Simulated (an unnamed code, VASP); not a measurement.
# Al2O3 (partly crystallised Al2O3): VASP beside the unnamed code

One calculation is typed for both programs; each brings its own data sets. How far apart do they land? Of the first pair: The structure shown is the start of the unnamed-code relaxation below; VASP solves that cell, so the two are compared at the walk's first step.

Main program and level: unnamed code; plane waves, with VASP 6.6.1 beside it; PBE.

## (1) Set-up

The cell holds 155 atoms: 62 Al and 93 O. Its edges and angles: a = 11.819 Å, b = 11.819 Å, c = 11.819 Å, α = 90.0°, β = 90.0°, γ = 90.0°. As first built, before any earlier steps moved the atoms or strained the cell (in the runner's words): 155 atoms (62 Al, 93 O) placed at random at 3.18 g/cm^3, melted at 5000 K for 10 ps at fixed volume with the Morse and Coulomb pair potential with partial charges (Pedone, Malavasi, Menziani, Cormack and Segre, J. Phys. Chem. B 110, 11780 (2006)). Quenched from 5000 K to 300 K at 20 K/ps and fixed volume, held 5 ps, then minimised at fixed cell.

## (2) the unnamed code: relaxation, PBE

The unnamed code runs on its PAW soft_1 files.

The two programs are compared at the cell with which this relaxation starts, whose forces are those of its first step.

input.yaml reads:

```yaml
crystal:
  lattice:
    - [11.8191, 0.0, 0.0]
    - [0.0, 11.8191, 0.0]
    - [0.0, 0.0, 11.8191]
  atoms:
    - { symbol: Al, position: [0.54048, 0.42766, 0.32118] }
    - { symbol: Al, position: [0.3961, 0.69816, 0.08341] }
    - { symbol: Al, position: [0.40388, 0.30223, 0.48149] }
    - { symbol: Al, position: [0.49342, 0.46169, 0.00317] }
    - { symbol: Al, position: [0.39738, 0.55941, 0.50078] }
    - { symbol: Al, position: [0.59919, 0.84911, 0.16048] }
    - { symbol: Al, position: [0.54586, 0.69808, 0.66292] }
    - { symbol: Al, position: [0.76837, 0.81614, 0.56243] }
    - { symbol: Al, position: [0.53253, 0.17779, 0.00677] }
    - { symbol: Al, position: [0.39228, 0.82651, 0.51256] }
    - { symbol: Al, position: [0.88374, 0.68638, 0.75936] }
    - { symbol: Al, position: [0.75166, 0.30729, 0.06125] }
    - { symbol: Al, position: [0.1603, 0.94416, 0.24468] }
    - { symbol: Al, position: [0.11336, 0.80708, 0.83436] }
    - { symbol: Al, position: [0.39215, 0.45406, 0.75237] }
    - { symbol: Al, position: [0.50387, 0.20524, 0.6729] }
    - { symbol: Al, position: [0.92628, 0.04734, 0.46705] }
    - { symbol: Al, position: [0.15392, 0.85859, 0.50073] }
    - { symbol: Al, position: [0.23494, 0.44647, 0.33505] }
    - { symbol: Al, position: [0.15331, 0.20345, 0.25352] }
    - { symbol: Al, position: [0.79675, 0.18201, 0.66259] }
    - { symbol: Al, position: [0.92879, 0.04325, 0.88388] }
    - { symbol: Al, position: [0.38445, 0.06775, 0.16461] }
    - { symbol: Al, position: [0.66475, 0.53668, 0.15416] }
    - { symbol: Al, position: [0.91196, 0.34455, 0.1904] }
    - { symbol: Al, position: [0.54148, 0.93268, 0.66267] }
    - { symbol: Al, position: [0.01356, 0.58169, 0.2615] }
    - { symbol: Al, position: [0.28232, 0.90969, 0.9908] }
    - { symbol: Al, position: [0.1259, 0.5569, 0.83485] }
    - { symbol: Al, position: [0.63188, 0.17953, 0.24876] }
[... 119 atom lines left out ...]
    - { symbol: O, position: [0.61306, 0.56732, 0.31303] }
    - { symbol: O, position: [0.38653, 0.05853, 0.33446] }
    - { symbol: O, position: [0.86109, 0.8207, 0.04013] }
    - { symbol: O, position: [0.76639, 0.42528, 0.15628] }
    - { symbol: O, position: [0.1653, 0.07136, 0.33021] }
    - { symbol: O, position: [0.14808, 0.55655, 0.67098] }
kpoints:
  mp_grid: { grid: [1, 1, 1] }
hamiltonian:
  xc: pbe
  pseudopotentials: { kind: paw, paw: { folder: soft_1 } }
scf:
  occupations: { method: gaussian, width: 0.05 }
output:
  forces: true
relax:
  f_tol: 0.05
  max_steps: 120
```

The run is started by

```
dft run input.yaml --threads 8 --pin off --max-ram 15872MiB --backend cpu --events-out ev --progress --plain --runs-dir out
```

Numbers of over 12 decimals in the logs are rounded to 6 here.

The program printed:

```text
Engine: dft, aarch64-unknown-linux-gnu
Pseudopotentials: kind: paw
Pseudopotential: Al, paw, valence charge 3, recommended cutoff 420 eV (normal), soft_1/Al.paw
Pseudopotential: O, paw, valence charge 6, recommended cutoff 420 eV (normal), soft_1/O.paw
Functional definition: PBE
  parameter kappa = 0.804
  parameter beta = 0.066725
  exchange = pbe_x(kappa = kappa, mu = beta*pi^2/3)
  correlation = pbe_c(beta = beta)
Crystal: 155 atoms, lattice volume = 1651.023 Å³
Basis set: ecut = 420 eV, 32423 PW (Γ), exchange–correlation on 160×160×160 points (8 copies of the dense FFT grid, shifted against one another)
Bands: 527, of which v1, the nominal top of the filled ones, is band 372 counted from 1 (371 counted from 0)
Symmetry: 1 space group operations
Space group: P1 (ITA 1), of the structure as read, at distance tolerance 1.2e-4 Å
k-points: 1
Non-local potential: Al, projectors of the file, l = 0: 2, l = 1: 2, l = 2: 1
Non-local potential: O, projectors of the file, l = 0: 2, l = 1: 2, l = 2: 1
PAW form: soft (Blöchl's): semilocal exchange-correlation on the pseudo side does not see the compensation charge
PAW one-centre angular grid: Al, 110 points (default); XC on 64 Gauss nodes
PAW one-centre angular grid: O, 110 points (default); XC on 64 Gauss nodes
Initial density: superposition of atomic densities (chi_scale 0.1, normalization cell, long waves kept (reshape's long-wave potential 0.05 eV rms))
Initial wavefunctions: pseudopotential atomic-orbital guess
Functional: x = pbe(κ = 0.804, μ = 0.219515), c = pbe(β = 0.066725)
SCF iter   1: F=—  HF=-86383.153025 eV  |F-HF|=—  |Δ(HF+E_count)|=         —  Δρ=1.26e-1  dr2=2.67e2  ethr=3.10e-3  ⟨swp⟩=6.0  Hψ=2228  notcnv=0  defer=57
preconditioner: auto → Resta (q_TF=auto, 2.389 Å⁻¹)  ε∞=3.2  [insulator: Δε(μ)=5.393 eV  Ē_g=16.876 eV  σ=0.050 eV  W_gap=1.00  n_scr=388 (ndim 8)  ℏωp=24.9 eV  f_vac=0.008  D(μ)=0.00/eV (n_scr^D=0)  ε∞_Penn≈3.2]
SCF iter   2: F=—  HF=-86313.867256 eV  |F-HF|=—  |Δ(HF+E_count)|=    6.93e1  Δρ=4.49e-2  dr2=1.68e1  ethr=3.10e-3  ⟨swp⟩=3.0  Hψ=992  notcnv=0  defer=148
SCF iter   3: F=—  HF=-86311.525943 eV  |F-HF|=—  |Δ(HF+E_count)|=    2.34e0  Δρ=2.25e-2  dr2=5.80e0  ethr=2.26e-3  ⟨swp⟩=2.0  Hψ=614  notcnv=0  defer=148
SCF iter   4: F=—  HF=-86311.256573 eV  |F-HF|=—  |Δ(HF+E_count)|=   2.69e-1  Δρ=1.87e-3  dr2=6.27e-2  ethr=7.79e-4  ⟨swp⟩=4.0  Hψ=760  notcnv=0  defer=148
SCF iter   5: F=—  HF=-86311.313048 eV  |F-HF|=—  |Δ(HF+E_count)|=   5.65e-2  Δρ=6.89e-4  dr2=8.73e-3  ethr=8.42e-6  ⟨swp⟩=2.0  Hψ=893  notcnv=0  defer=148
SCF iter   6: F=—  HF=-86311.316411 eV  |F-HF|=—  |Δ(HF+E_count)|=   3.36e-3  Δρ=1.77e-4  dr2=8.67e-4  ethr=1.17e-6  ⟨swp⟩=2.0  Hψ=664  notcnv=0  defer=148
SCF iter   7: F=—  HF=-86311.317455 eV  |F-HF|=—  |Δ(HF+E_count)|=   1.04e-3  Δρ=6.44e-5  dr2=7.51e-5  ethr=1.17e-7  ⟨swp⟩=2.0  Hψ=663  notcnv=0  defer=148
SCF iter   8: F=-86311.317555 eV  HF=-86311.317552 eV  |F-HF|=3.44e-6  |Δ(HF+E_count)|=   9.66e-5  Δρ=2.33e-5  dr2=7.79e-6  ethr=8.40e-9  ⟨swp⟩=4.0  Hψ=1459  notcnv=0
SCF 1 converged in 8 iterations: F = -86311.317555 eV  dr2 = 7.79e-6
  greatest PAW one-centre occupation: 0.861 electrons in one spin orbital (limit 2), on the O atom at site 104 (counted from 0), in its partial waves of l = 0
relax step   1: F+E_penalty+E_count = -86311.31755510 eV  Δ(F+E_penalty+E_count) = +0.000e0 eV  max|allowed force component| = 1.441e0 eV/Å  Δτ_max = 0.0000 Å  (8 SCF iters, dr2 threshold 6.25e-5 eV, accepted)
Initial density: handed on by an earlier stage of this run
Initial wavefunctions: those handed on with the density
iter 1 solved again at ethr=3.91e-5 eV; its pass at ethr=3.10e-3 eV (dr2=2.91e-1 eV) is discarded
SCF iter   1: F=—  HF=-86312.603289 eV  |F-HF|=—  |Δ(HF+E_count)|=         —  Δρ=3.94e-3  dr2=2.95e-1  ethr=3.91e-5  ⟨swp⟩=1.0  Hψ=1571  notcnv=0  defer=148
preconditioner: auto → Resta (q_TF=auto, 2.389 Å⁻¹)  ε∞=3.5  [insulator: Δε(μ)=3.200 eV  Ē_g=15.728 eV  σ=0.050 eV  W_gap=1.00  n_scr=388 (ndim 8)  ℏωp=24.9 eV  f_vac=0.030  D(μ)=0.00/eV (n_scr^D=0)  ε∞_Penn≈3.5]
SCF iter   2: F=—  HF=-86312.525261 eV  |F-HF|=—  |Δ(HF+E_count)|=   7.80e-2  Δρ=1.93e-3  dr2=7.18e-2  ethr=3.91e-5  ⟨swp⟩=3.0  Hψ=666  notcnv=0  defer=148
SCF iter   3: F=—  HF=-86312.504572 eV  |F-HF|=—  |Δ(HF+E_count)|=   2.07e-2  Δρ=7.28e-4  dr2=6.88e-3  ethr=9.65e-6  ⟨swp⟩=2.0  Hψ=658  notcnv=0  defer=148
SCF iter   4: F=—  HF=-86312.503232 eV  |F-HF|=—  |Δ(HF+E_count)|=   1.34e-3  Δρ=2.05e-4  dr2=6.14e-4  ethr=9.25e-7  ⟨swp⟩=2.0  Hψ=816  notcnv=0  defer=148
SCF iter   5: F=-86312.503218 eV  HF=-86312.503234 eV  |F-HF|=1.57e-5  |Δ(HF+E_count)|=   1.77e-6  Δρ=5.84e-5  dr2=5.07e-5  ethr=1.34e-8  ⟨swp⟩=2.0  Hψ=1569  notcnv=0
SCF 2 converged in 5 iterations: F = -86312.503218 eV  dr2 = 5.07e-5
[...]
- { symbol: Al, position: [0.495986, 0.947775, 0.339193] }
    - { symbol: Al, position: [0.628349, 0.443343, 0.590684] }
    - { symbol: Al, position: [0.931480, 0.825991, 0.168586] }
    - { symbol: Al, position: [0.982884, 0.927715, 0.670519] }
    - { symbol: Al, position: [0.779868, 0.674918, 0.319099] }
    - { symbol: Al, position: [0.514922, 0.697759, 0.333754] }
    - { symbol: Al, position: [0.757832, 0.715777, 0.011811] }
    - { symbol: Al, position: [0.243915, 0.987329, 0.691610] }
    - { symbol: Al, position: [0.023346, 0.196651, 0.662923] }
    - { symbol: Al, position: [0.013451, 0.315100, 0.426802] }
    - { symbol: Al, position: [0.869156, 0.545987, 0.504852] }
    - { symbol: Al, position: [0.272931, 0.332083, 0.923926] }
    - { symbol: Al, position: [0.00785723, 0.306997, 0.921337] }
    - { symbol: Al, position: [0.281720, 0.079648, 0.432019] }
    - { symbol: O, position: [0.133807, 0.313469, 0.648537] }
    - { symbol: O, position: [0.746407, 0.434289, 0.817569] }
    - { symbol: O, position: [0.777027, 0.662815, 0.867317] }
    - { symbol: O, position: [0.619377, 0.827554, 0.323069] }
    - { symbol: O, position: [0.781339, 0.680709, 0.479602] }
    - { symbol: O, position: [0.506490, 0.200117, 0.514944] }
    - { symbol: O, position: [0.731898, 0.190355, 0.799500] }
    - { symbol: O, position: [0.00887393, 0.449124, 0.502670] }
    - { symbol: O, position: [0.748122, 0.184784, 0.511932] }
    - { symbol: O, position: [0.514196, 0.178118, 0.833410] }
    - { symbol: O, position: [0.755246, 0.435021, 0.506246] }
    - { symbol: O, position: [0.894201, 0.297900, 0.672587] }
    - { symbol: O, position: [0.427684, 0.820841, 0.662027] }
    - { symbol: O, position: [0.517416, 0.441873, 0.842639] }
    - { symbol: O, position: [0.780906, 0.941421, 0.482261] }
    - { symbol: O, position: [0.384509, 0.577265, 0.658147] }
    - { symbol: O, position: [0.754510, 0.654770, 0.156485] }
    - { symbol: O, position: [0.263612, 0.430534, 0.180964] }
    - { symbol: O, position: [0.155326, 0.826056, 0.981005] }
    - { symbol: O, position: [0.022578, 0.460684, 0.178335] }
    - { symbol: O, position: [0.508151, 0.444914, 0.488500] }
    - { symbol: O, position: [0.490880, 0.955366, 0.183637] }
    - { symbol: O, position: [0.017971, 0.934505, 0.515764] }
    - { symbol: O, position: [0.257261, 0.969977, 0.133767] }
[...]
- { symbol: O, position: [0.763393, 0.190925, 0.170394] }
    - { symbol: O, position: [0.140942, 0.863966, 0.675406] }
    - { symbol: O, position: [0.624478, 0.571081, 0.311959] }
    - { symbol: O, position: [0.386363, 0.055341, 0.330437] }
    - { symbol: O, position: [0.858466, 0.825757, 0.037150] }
    - { symbol: O, position: [0.772060, 0.416478, 0.156018] }
    - { symbol: O, position: [0.162971, 0.075741, 0.332584] }
    - { symbol: O, position: [0.147250, 0.562201, 0.671900] }
```

It took 39 s on 8 threads of Arm Neoverse V2, shared host; peak memory 2.3 GiB.

In the SCF lines HF is the Harris–Foulkes energy and dr2 the Hartree energy of the density residual, in eV; the loop may stop once dr2 is under the threshold and the program's other checks hold. Hψ counts applications of the Hamiltonian.

## (3) VASP: single point, PBE, start cell, pair 1

The same cell, functional, mesh and smearing now go to VASP, with its own data sets.

Lines of VASP's logs that name or quote its potential files are left out.

INCAR reads:

```
SYSTEM = Al2O3
PREC = Accurate
ENCUT = 520
EDIFF = 1E-06
NELM = 120
ISMEAR = 0
SIGMA = 0.05
LREAL = Auto
ALGO = Normal
GGA = PE
NBANDS = 480
LORBIT = 11
LWAVE = .FALSE.
LCHARG = .FALSE.
ISIF = 2
LASPH = .TRUE.
GGA_COMPAT = .FALSE.
EFERMI = MIDGAP
```

POSCAR reads:

```
Al2O3
1.0
   11.8191000000      0.0000000000      0.0000000000
    0.0000000000     11.8191000000      0.0000000000
    0.0000000000      0.0000000000     11.8191000000
Al O
62 93
Direct
    0.5404810857      0.4276636969      0.3211835081
    0.3960961495      0.6981580662      0.0834073660
    0.4038801601      0.3022311344      0.4814918226
    0.4934216649      0.4616933607      0.0031728304
    0.3973822034      0.5594080768      0.5007826315
    0.5991911398      0.8491086462      0.1604775321
    0.5458622061      0.6980819183      0.6629184963
    0.7683664577      0.8161365925      0.5624286113
    0.5325278575      0.1777884949      0.0067687049
    0.3922802921      0.8265096327      0.5125601780
    0.8837390326      0.6863805197      0.7593640802
    0.7516562175      0.3072907413      0.0612483184
    0.1602998536      0.9441581846      0.2446802210
    0.1133588852      0.8070834497      0.8343613304
    0.3921533789      0.4540616460      0.7523669315
    0.5038708531      0.2052440541      0.6729023360
    0.9262803428      0.0473386298      0.4670490985
    0.1539203493      0.8585932939      0.5007318662
    0.2349417468      0.4464722356      0.3350508922
    0.1533111658      0.2034503473      0.2535218418
    0.7967527138      0.1820104746      0.6625885220
    0.9287932245      0.0432520243      0.8838828676
    0.3844539770      0.0677462751      0.1646064421
    0.6647460467      0.5366821501      0.1541572539
    0.9119560711      0.3445524617      0.1904036686
    0.5414794697      0.9326767690      0.6626731308
    0.0135627924      0.5816940376      0.2615004527
    0.2823226811      0.9096885550      0.9908030222
    0.1258979110      0.5569036559      0.8348520615
    0.6318839844      0.1795314364      0.2487583657
[... 119 atom lines left out ...]
    0.6130585239      0.5673190006      0.3130272187
    0.3865268929      0.0585323756      0.3344586305
    0.8610892538      0.8206970074      0.0401299591
    0.7663866115      0.4252777284      0.1562809351
    0.1653002344      0.0713590713      0.3302112682
    0.1480823413      0.5565482989      0.6709817160
```

KPOINTS reads:

```
Automatic mesh
0
Gamma
1 1 1
0 0 0
```

PAW data sets: Al and O (PBE family, release 64).

The run is started by

```
export OMP_NUM_THREADS=3
mpirun -np 1 vasp_gam
```

The program printed:

```text
[banner, memory and clock lines left out]
running    1 mpi-ranks, on    1 nodes
[...]
Offloading initialized ...    1 GPUs detected
[...]
LDA part: xc-table for (Slater+PW92), standard interpolation
 POSCAR, INCAR and KPOINTS ok, starting setup
[...]
entering main loop
       N       E                     dE             d eps       ncg     rms          rms(c)
DAV:   1     0.620541664607E+04    0.62054E+04   -0.43800E+05   976   0.153E+03
DAV:   2    -0.754468713683E+03   -0.69599E+04   -0.67158E+04  1168   0.362E+02
DAV:   3    -0.128425588151E+04   -0.52979E+03   -0.52588E+03  1136   0.104E+02
DAV:   4    -0.129379513644E+04   -0.95393E+01   -0.94994E+01  1136   0.155E+01
[...]
DAV:  17    -0.114110982608E+04    0.10153E-04   -0.13467E-04  1128   0.221E-02    0.135E-02
DAV:  18    -0.114110982610E+04   -0.22075E-07   -0.23377E-05  1120   0.861E-03    0.111E-02
DAV:  19    -0.114110982538E+04    0.72089E-06   -0.64355E-06  1072   0.515E-03
   1 F= -.11411098E+04 E0= -.11411098E+04  d E =0.000000E+00
```

OUTCAR, selected parts (step 3):

```text
  FREE ENERGIE OF THE ION-ELECTRON SYSTEM (eV)
  ---------------------------------------------------
  free  energy   TOTEN  =     -1141.1098253829 eV

  energy  without entropy=    -1141.1098253829  energy(sigma->0) =    -1141.10982538
```

The run ends at a pressure of -3.26 GPa, with forces up to 1.6 eV/Å.

## (4) Comparison

Known differences besides the potentials themselves: the cutoff is 420 eV in the unnamed code and 520 eV in VASP (PREC = Accurate, projectors in real space). Total energies have different zeros and are not compared.

Forces on 10 of the 155 atoms, those with the largest forces and the largest differences (eV/Å; atoms numbered as in POSCAR):

```csv
atom,"unnamed code x, y, z","VASP x, y, z"
Al1,"-0.264, 0.395, -0.123","-0.252, 0.374, -0.109"
Al2,"0.291, -0.274, 0.285","0.273, -0.246, 0.289"
Al10,"0.445, -0.179, -0.028","0.413, -0.167, -0.035"
O67,"0.349, -1.143, -0.262","0.348, -1.138, -0.263"
O89,"-0.944, -0.204, 1.088","-0.950, -0.200, 1.095"
O101,"-1.308, 0.058, -0.082","-1.315, 0.065, -0.081"
O105,"-0.569, 0.031, 1.440","-0.568, 0.045, 1.459"
O112,"-0.966, 0.829, 0.223","-0.974, 0.837, 0.220"
O140,"-1.284, 0.139, -0.651","-1.303, 0.137, -0.668"
O148,"1.075, -0.565, 0.051","1.089, -0.574, 0.048"
```

The forces differ by 8.3 meV/Å r.m.s., which is 2.0 % of the r.m.s. force of 0.411 eV/Å (both taken over all components).

## (5) the unnamed code: relaxation, PBE

This run makes the geometry at which the two programs are then compared.

The structure compared here is the end of the unnamed-code relaxation.

This is the run of step 2 again, met here at its other cell.

## (6) VASP: single point, PBE, relaxed atoms in a fixed cell, pair 2

The same cell, functional, mesh and smearing now go to VASP, with its own data sets.

INCAR is that of step 3.

POSCAR reads:

```
Al2O3
1.0
   11.8191000000      0.0000000000      0.0000000000
    0.0000000000     11.8191000000      0.0000000000
    0.0000000000      0.0000000000     11.8191000000
Al O
62 93
Direct
    0.5419800000      0.4304800000      0.3236200000
    0.3971900000      0.6968600000      0.0820300000
    0.3993500000      0.3087600000      0.4883400000
    0.4935100000      0.4653700000      0.0035600000
    0.3989600000      0.5612000000      0.5001300000
    0.5955600000      0.8508000000      0.1594400000
    0.5409700000      0.6962600000      0.6621900000
    0.7723800000      0.8096800000      0.5586500000
    0.5324300000      0.1722200000      0.0052300000
    0.3943300000      0.8269500000      0.5130800000
    0.8854200000      0.6845600000      0.7606200000
    0.7554500000      0.2977300000      0.0611900000
    0.1539500000      0.9491500000      0.2456900000
    0.1115800000      0.8078700000      0.8321600000
    0.3925400000      0.4534500000      0.7522000000
    0.5019300000      0.1974100000      0.6710800000
    0.9149800000      0.0475200000      0.4745100000
    0.1527100000      0.8601000000      0.5041600000
    0.2498600000      0.4549400000      0.3329600000
    0.1548300000      0.2083000000      0.2535900000
    0.7926900000      0.1841200000      0.6618800000
    0.9289000000      0.0453400000      0.8872000000
    0.3804000000      0.0683900000      0.1676000000
    0.6670600000      0.5278200000      0.1502700000
    0.9174100000      0.3483400000      0.1873400000
    0.5463000000      0.9255900000      0.6584400000
    0.0222100000      0.5859800000      0.2658700000
    0.2826700000      0.9147700000      0.9905200000
    0.1297600000      0.5636800000      0.8347700000
    0.6336900000      0.1780300000      0.2476800000
[... 119 atom lines left out ...]
    0.6244800000      0.5710800000      0.3119600000
    0.3863600000      0.0553400000      0.3304400000
    0.8584700000      0.8257600000      0.0371500000
    0.7720600000      0.4164800000      0.1560200000
    0.1629700000      0.0757400000      0.3325800000
    0.1472500000      0.5622000000      0.6719000000
```

KPOINTS is that of step 3.

The program printed:

```text
[... set-up lines as in an earlier step ...]
 entering main loop
       N       E                     dE             d eps       ncg     rms          rms(c)
DAV:   1     0.619104517448E+04    0.61910E+04   -0.43770E+05   976   0.153E+03
DAV:   2    -0.758129187804E+03   -0.69492E+04   -0.66969E+04  1176   0.361E+02
DAV:   3    -0.128343541419E+04   -0.52531E+03   -0.52138E+03  1136   0.104E+02
DAV:   4    -0.129290562572E+04   -0.94702E+01   -0.94299E+01  1136   0.154E+01
[...]
DAV:  17    -0.114324313728E+04    0.13803E-04   -0.97069E-05  1136   0.205E-02    0.130E-02
DAV:  18    -0.114324313729E+04   -0.57698E-08   -0.27319E-05  1120   0.900E-03    0.740E-03
DAV:  19    -0.114324313667E+04    0.61445E-06   -0.48655E-06  1080   0.495E-03
   1 F= -.11432431E+04 E0= -.11432431E+04  d E =0.000000E+00
```

OUTCAR, selected parts (step 6):

```text
  FREE ENERGIE OF THE ION-ELECTRON SYSTEM (eV)
  ---------------------------------------------------
  free  energy   TOTEN  =     -1143.2431366745 eV

  energy  without entropy=    -1143.2431366745  energy(sigma->0) =    -1143.24313667

[... 1 further part left out ...]
```

The run ends at a pressure of -5.16 GPa, with forces up to 0.055 eV/Å.

## (7) Side by side

The two programs side by side:

```csv
quantity,unnamed code,VASP,difference
gap on the k mesh (eV),3.346,3.332,+0.014
```

The largest component of a force difference here is 26 meV/Å. A gap on the mesh is an upper bound, since the band edges may lie between its points.

## (8) Outcome

* r.m.s. force difference (single point, PBE, start cell, pair 1): 2.0 % of the r.m.s. force
* difference in gap on the k mesh (single point, PBE, relaxed atoms in a fixed cell, pair 2): 0.014 eV
* r.m.s. force difference (single point, PBE, relaxed atoms in a fixed cell, pair 2): 7.7 meV/Å

What this shows: The r.m.s. force difference is 2.0 % of the r.m.s. force (single point, PBE, start cell, pair 1), within the 3 % picked in this series as the mark of a large difference. How closely two codes agree says nothing of how well the functional describes the real material.

[Lines on the potential files, build, host, timing and source positions are cut from VASP's logs without a mark.]

[Logs are printed without paths, hosts, clocks, repeated set-up lines and the standing remarks that a program may print on its own settings, such as how far it seeks lower states.]

[Hosts, paths, dates, database ids (printed as entryN), source tags and the programs' standing remarks are cut or masked in the printed files.]

[VASP runs that did not converge can be left out without a line of their own.]
